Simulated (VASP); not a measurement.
# HfBe2 (P6/mmm) in VASP: a series of runs, part 2 of 2

VASP 6.6.1. The steps go on from the part before.

## 4. Single point, r2SCAN

This run uses another cell than the first one, of 13.20 Å³/atom, 1.063 times its volume.

The input, POSCAR:

```
HfBe2
1.0
    3.7920575740      0.0000000000      0.0000000000
   -1.8960292886      3.2840183124      0.0000000000
    0.0000000000      0.0000000000      3.1804894993
Hf Be
1 2
Direct
    0.0000000000      0.0000000000      0.0000000000
    0.3333333333      0.6666666667      0.5000000000
    0.6666666667      0.3333333333      0.5000000000
```

The input, INCAR.step1:

```
PREC = Accurate
ENCUT = 520
ISMEAR = 0
SIGMA = 0.3
LREAL = F
LASPH = T
NELM = 60
NBANDS = 14
GGA = PE
ALGO = Normal
EDIFF = 1E-4
LWAVE = T
LCHARG = F
```

The input, INCAR.step2:

```
PREC = Accurate
ENCUT = 520
EDIFF = 1E-6
ISMEAR = 0
SIGMA = 0.3
LREAL = F
LASPH = T
NELM = 60
ALGO = Normal
ISIF = 2
LWAVE = F
LCHARG = T
METAGGA = R2SCAN
LMIXTAU = T
LELF = T
LVHAR = T
NBANDS = 14
ISTART = 1
```

The input, KPOINTS:

```
Automatic mesh
0
Gamma
  7 7 7
```

Potentials or basis: VASP PAW PBE potentials, release 64 (Hf_pv, Be).

On the command line:

```console
cat potpaw_PBE.64/Hf_pv/POTCAR potpaw_PBE.64/Be/POTCAR > POTCAR
cp INCAR.step1 INCAR
mpirun -np 1 vasp_std > vasp.out
cp INCAR.step2 INCAR
mpirun -np 1 vasp_std > vasp.out
```

OUTCAR:

```text
PREC = Accurate
   ENCUT = 520
   EDIFF = 1E-6
   ISMEAR = 0
   LREAL = F
   LASPH = T
   NELM = 60
   ISIF = 2
   METAGGA = R2SCAN
   ISTART = 1

 ion  position               nearest neighbor table
   1  0.000  0.000  0.000-   3 2.71   3 2.71   2 2.71   2 2.71   3 2.71   3 2.71   2 2.71   2 2.71
                             2 2.71   3 2.71   2 2.71   3 2.71
   2  0.333  0.667  0.500-   3 2.19   3 2.19   3 2.19   1 2.71   1 2.71   1 2.71   1 2.71   1 2.71
                             1 2.71
   3  0.667  0.333  0.500-   2 2.19   2 2.19   2 2.19   1 2.71   1 2.71   1 2.71   1 2.71   1 2.71
                             1 2.71

[... 600 lines left out ...]

 [... further k-points ...]
[... 5 lines left out ...]
  --------------------------------------------------------------------------------------
  -------------------------------------------------------------------------------------
  Total       -0.3021298     -0.3021298     -0.5175207      0.0000000      0.0000000     -0.0000000
  in kB      -12.2216445    -12.2216454    -20.9345610      0.0000019      0.0000000     -0.0000000
  external PRESSURE =     -15.1259503 kB  Pullay stress =       0.0000000 kB

 VOLUME and BASIS-vectors are now :
 -----------------------------------------------------------------------------
  energy-cutoff  :      520.00
  volume of cell :       39.61
      direct lattice vectors                 reciprocal lattice vectors
     3.792057574  0.000000000  0.000000000     0.263709076  0.152252541  0.000000000
    -1.896029289  3.284018312  0.000000000     0.000000000  0.304505001  0.000000000
     0.000000000  0.000000000  3.180489499     0.000000000  0.000000000  0.314417010

 POSITION                                       TOTAL-FORCE (eV/Angst)
 -----------------------------------------------------------------------------------
      0.00000      0.00000      0.00000         0.000000      0.000000      0.000000
     -0.00000      2.18935      1.59024         0.000000      0.000000      0.000000
      1.89603      1.09467      1.59024        -0.000000      0.000000      0.000000
 -----------------------------------------------------------------------------------
    total drift:                               -0.000000      0.000000      0.000000

  FREE ENERGIE OF THE ION-ELECTRON SYSTEM (eV)
  ---------------------------------------------------
  free  energy   TOTEN  =       -54.4538518385 eV

  energy  without entropy=      -54.3850688288  energy(sigma->0) =      -54.41946033
```

OUTCAR.step1:

```text
PREC = Accurate
   ENCUT = 520
   ISMEAR = 0
   LREAL = F
[... 637 lines left out ...]
      0.00000      0.00000      0.00000         0.000000      0.000000     -0.000000
     -0.00000      2.18935      1.59024        -0.000000      0.000000     -0.000000
      1.89603      1.09467      1.59024         0.000000     -0.000000      0.000000
 -----------------------------------------------------------------------------------
    total drift:                               -0.000000      0.000000      0.000000

  FREE ENERGIE OF THE ION-ELECTRON SYSTEM (eV)
  ---------------------------------------------------
  free  energy   TOTEN  =       -17.9980780530 eV

  energy  without entropy=      -17.9203915771  energy(sigma->0) =      -17.95923482
```

OSZICAR.step1:

```text
N       E                     dE             d eps       ncg     rms          rms(c)
DAV:   1     0.212120881957E+02    0.21212E+02   -0.67659E+03   896   0.886E+02
DAV:   2    -0.187379002658E+02   -0.39950E+02   -0.37808E+02  1158   0.192E+02
DAV:   3    -0.200006534586E+02   -0.12628E+01   -0.12530E+01  1250   0.244E+01
DAV:   4    -0.200115890629E+02   -0.10936E-01   -0.10933E-01  1046   0.289E+00
DAV:   5    -0.200117216225E+02   -0.13256E-03   -0.13255E-03  1282   0.272E-01    0.476E+01
DAV:   6    -0.181596326996E+02    0.18521E+01   -0.24880E+00  1094   0.937E+00    0.341E+01
DAV:   7    -0.180739601135E+02    0.85673E-01   -0.12343E+00  1106   0.685E+00    0.730E+00
DAV:   8    -0.180017118842E+02    0.72248E-01   -0.32677E-01  1010   0.340E+00    0.822E-01
DAV:   9    -0.179981299248E+02    0.35820E-02   -0.20631E-02  1096   0.105E+00    0.416E-01
DAV:  10    -0.179980780530E+02    0.51872E-04   -0.85625E-04  1124   0.192E-01
   1 F= -.17998078E+02 E0= -.17959235E+02  d E =-.776865E-01
```

It took 36 s on 1 thread of Intel Xeon 6975P-C (Granite Rapids), shared host; peak memory 0.16 GiB.

Results:

```
Free energy            : -54.4539 eV
Pressure               : -1.5 GPa
Band gap on the k mesh : zero (band 7 reaches 6.30 eV, above the bottom of band 8 at 3.50 eV)
```

Stress tensor (GPa, compression positive):
```
-1.22  0.00  0.00
 0.00 -1.22  0.00
 0.00  0.00 -2.09
```

Levels at points of the mesh, in eV from the Fermi level:
| k point | band 3 | band 4 | band 5 | band 6 | band 7 | band 8 | band 9 | band 10 | band 11 | band 12 |
| --- | --- | --- | --- | --- | --- | --- | --- | --- | --- | --- |
| (0.00, 0.00, 0.00) | -30.82 | -8.58 | -1.02 | -1.02 | -0.41 | 4.05 | 4.83 | 4.83 | 5.85 | 5.85 |

Caveat: the PAW data sets were made with another functional, which shifts forces and pressure a little; spin-orbit coupling is left out, which moves the levels of the heavy elements.

## 5. Single point, r2SCAN

This run uses another cell than the first one, of 13.59 Å³/atom, 1.095 times its volume.

The input, POSCAR:

```
HfBe2
1.0
    3.8292369799      0.0000000000      0.0000000000
   -1.9146189965      3.3162166237      0.0000000000
    0.0000000000      0.0000000000      3.2116727574
Hf Be
1 2
Direct
    0.0000000000      0.0000000000      0.0000000000
    0.3333333333      0.6666666667      0.5000000000
    0.6666666667      0.3333333333      0.5000000000
```

The input, INCAR.step1:

```
SYSTEM = HfBe2
  PREC = Accurate
  ENCUT = 520
  ISMEAR = 0
  SIGMA = 0.3
  LREAL = .FALSE.
  LASPH = .TRUE.
  NELM = 60
  NBANDS = 14
  GGA = PE
  ALGO = Normal
  EDIFF = 1E-4
  LWAVE = .TRUE.
  LCHARG = .FALSE.
```

The input, INCAR.step2:

```
SYSTEM = HfBe2
  PREC = Accurate
  ENCUT = 520
  EDIFF = 1E-7
  ISMEAR = 0
  SIGMA = 0.3
  LREAL = .FALSE.
  LASPH = .TRUE.
  NELM = 60
  ALGO = Normal
  ISIF = 2
  LWAVE = .FALSE.
  LCHARG = .FALSE.
  METAGGA = R2SCAN
  LMIXTAU = .TRUE.
  NBANDS = 14
  ISTART = 1
```

The input, KPOINTS:

```
regular mesh
0
G
  7 7 7
  0 0 0
```

On the command line:

```console
cat potpaw_PBE.64/Hf_pv/POTCAR potpaw_PBE.64/Be/POTCAR > POTCAR
cp INCAR.step1 INCAR
mpirun -np 1 vasp_std > vasp.out
cp INCAR.step2 INCAR
mpirun -np 1 vasp_std > vasp.out
```

Wall time 42 s (1 thread of Intel Xeon 6975P-C (Granite Rapids), shared host); peak memory 0.16 GiB.

The run converged. Its results:

* Free energy: -54.4296 eV
* Pressure: -5.0 GPa
* Band gap on the k mesh: zero (band 7 reaches 6.09 eV, above the bottom of band 8 at 3.32 eV)

Stress tensor (GPa, compression positive):
```
-4.69  0.00  0.00
 0.00 -4.69  0.00
 0.00  0.00 -5.72
```

Levels at points of the mesh, in eV from the Fermi level:
```tsv
k point	band 3	band 4	band 5	band 6	band 7	band 8	band 9	band 10	band 11	band 12
(0.00, 0.00, 0.00)	-30.96	-8.49	-0.98	-0.98	-0.39	3.95	4.67	4.67	5.69	5.69
```

Caveat: the PAW data sets were made with another functional, which shifts forces and pressure a little; spin-orbit coupling is left out, which moves the levels of the heavy elements.

## 6. Single point, r2SCAN

This run uses another cell than the first one, of 13.99 Å³/atom, 1.126 times its volume.

The input, POSCAR:

```
HfBe2
1.0
    3.8657080985      0.0000000000      0.0000000000
   -1.9328545607      3.3478015401      0.0000000000
    0.0000000000      0.0000000000      3.2422619580
Hf Be
1 2
Direct
    0.0000000000      0.0000000000      0.0000000000
    0.3333333333      0.6666666667      0.5000000000
    0.6666666667      0.3333333333      0.5000000000
```

The input, INCAR.step1:

```
PREC     = Accurate       # precision mode
ENCUT    = 520            # plane-wave cutoff, eV
ISMEAR   = 0              # smearing method
SIGMA    = 0.3            # smearing width, eV
LREAL    = False          # projectors in reciprocal space
LASPH    = True           # aspherical terms in the spheres
NELM     = 60             # most SCF steps
NBANDS   = 14             # bands
GGA      = PE             # functional
ALGO     = Normal         # electronic algorithm
EDIFF    = 1E-4           # SCF threshold, eV
LWAVE    = True           # write WAVECAR
LCHARG   = False          # write CHGCAR
```

The input, INCAR.step2:

```
PREC     = Accurate       # precision mode
ENCUT    = 520            # plane-wave cutoff, eV
EDIFF    = 1E-7           # SCF threshold, eV
ISMEAR   = 0              # smearing method
SIGMA    = 0.3            # smearing width, eV
LREAL    = False          # projectors in reciprocal space
LASPH    = True           # aspherical terms in the spheres
NELM     = 60             # most SCF steps
ALGO     = Normal         # electronic algorithm
ISIF     = 2              # what is computed and relaxed
LWAVE    = False          # write WAVECAR
LCHARG   = False          # write CHGCAR
METAGGA  = R2SCAN         # meta-GGA
LMIXTAU  = True         
NBANDS   = 14             # bands
ISTART   = 1
```

The input, KPOINTS:

```
regular mesh
0
Gamma
  7 7 7
```

Potentials or basis: VASP PAW PBE potentials, release 64 (Hf_pv, Be).

On the command line:

```console
cat potpaw_PBE.64/Hf_pv/POTCAR potpaw_PBE.64/Be/POTCAR > POTCAR
cp INCAR.step1 INCAR
mpirun -np 1 vasp_std > vasp.out
cp INCAR.step2 INCAR
mpirun -np 1 vasp_std > vasp.out
```

It took 47 s on 1 thread of Intel Xeon 6975P-C (Granite Rapids), shared host; peak memory 0.16 GiB.

The run converged. Its results:

```
Free energy            : -54.3812 eV
Pressure               : -8.1 GPa
Band gap on the k mesh : zero (band 7 reaches 5.89 eV, above the bottom of band 8 at 3.16 eV)
```

Stress tensor (GPa, compression positive):
```
-7.71  0.00  0.00
 0.00 -7.71  0.00
 0.00  0.00 -8.87
```

Levels at points of the mesh, in eV from the Fermi level:
```tsv
k point	band 4	band 5	band 6	band 7	band 8	band 9	band 10	band 11
(0.00, 0.00, 0.00)	-8.40	-0.95	-0.95	-0.36	3.85	4.51	4.51	5.53
```

Caveat: the PAW data sets were made with another functional, which shifts forces and pressure a little; spin-orbit coupling is left out, which moves the levels of the heavy elements.

## 7. Summary

| cell | gap on the mesh (eV) | pressure (GPa) |
| --- | --- | --- |
| a = 3.715, b = 3.715, c = 3.116 Å, angles 90.0, 90.0, 120.0°, 3 atoms | none | 7.2 |
| a = 3.754, b = 3.754, c = 3.149 Å, angles 90.0, 90.0, 120.0°, 3 atoms | none | 2.5 |
| a = 3.792, b = 3.792, c = 3.180 Å, angles 90.0, 90.0, 120.0°, 3 atoms | none | -1.5 |
| a = 3.829, b = 3.829, c = 3.212 Å, angles 90.0, 90.0, 120.0°, 3 atoms | none | -5.0 |
| a = 3.866, b = 3.866, c = 3.242 Å, angles 90.0, 90.0, 120.0°, 3 atoms | none | -8.1 |

Alike in all rows: task single point; level r2SCAN; potentials or basis VASP PAW PBE potentials, release 64 (Hf_pv, Be); no spin polarisation; k mesh 7 × 7 × 7; cutoff (eV) 520; smearing gaussian 0.3 eV.

Caveats: the PAW data sets were made with another functional, which shifts forces and pressure a little; spin-orbit coupling is left out, which moves the levels of the heavy elements.

Absolute energies hang on the potentials; compare differences alone.
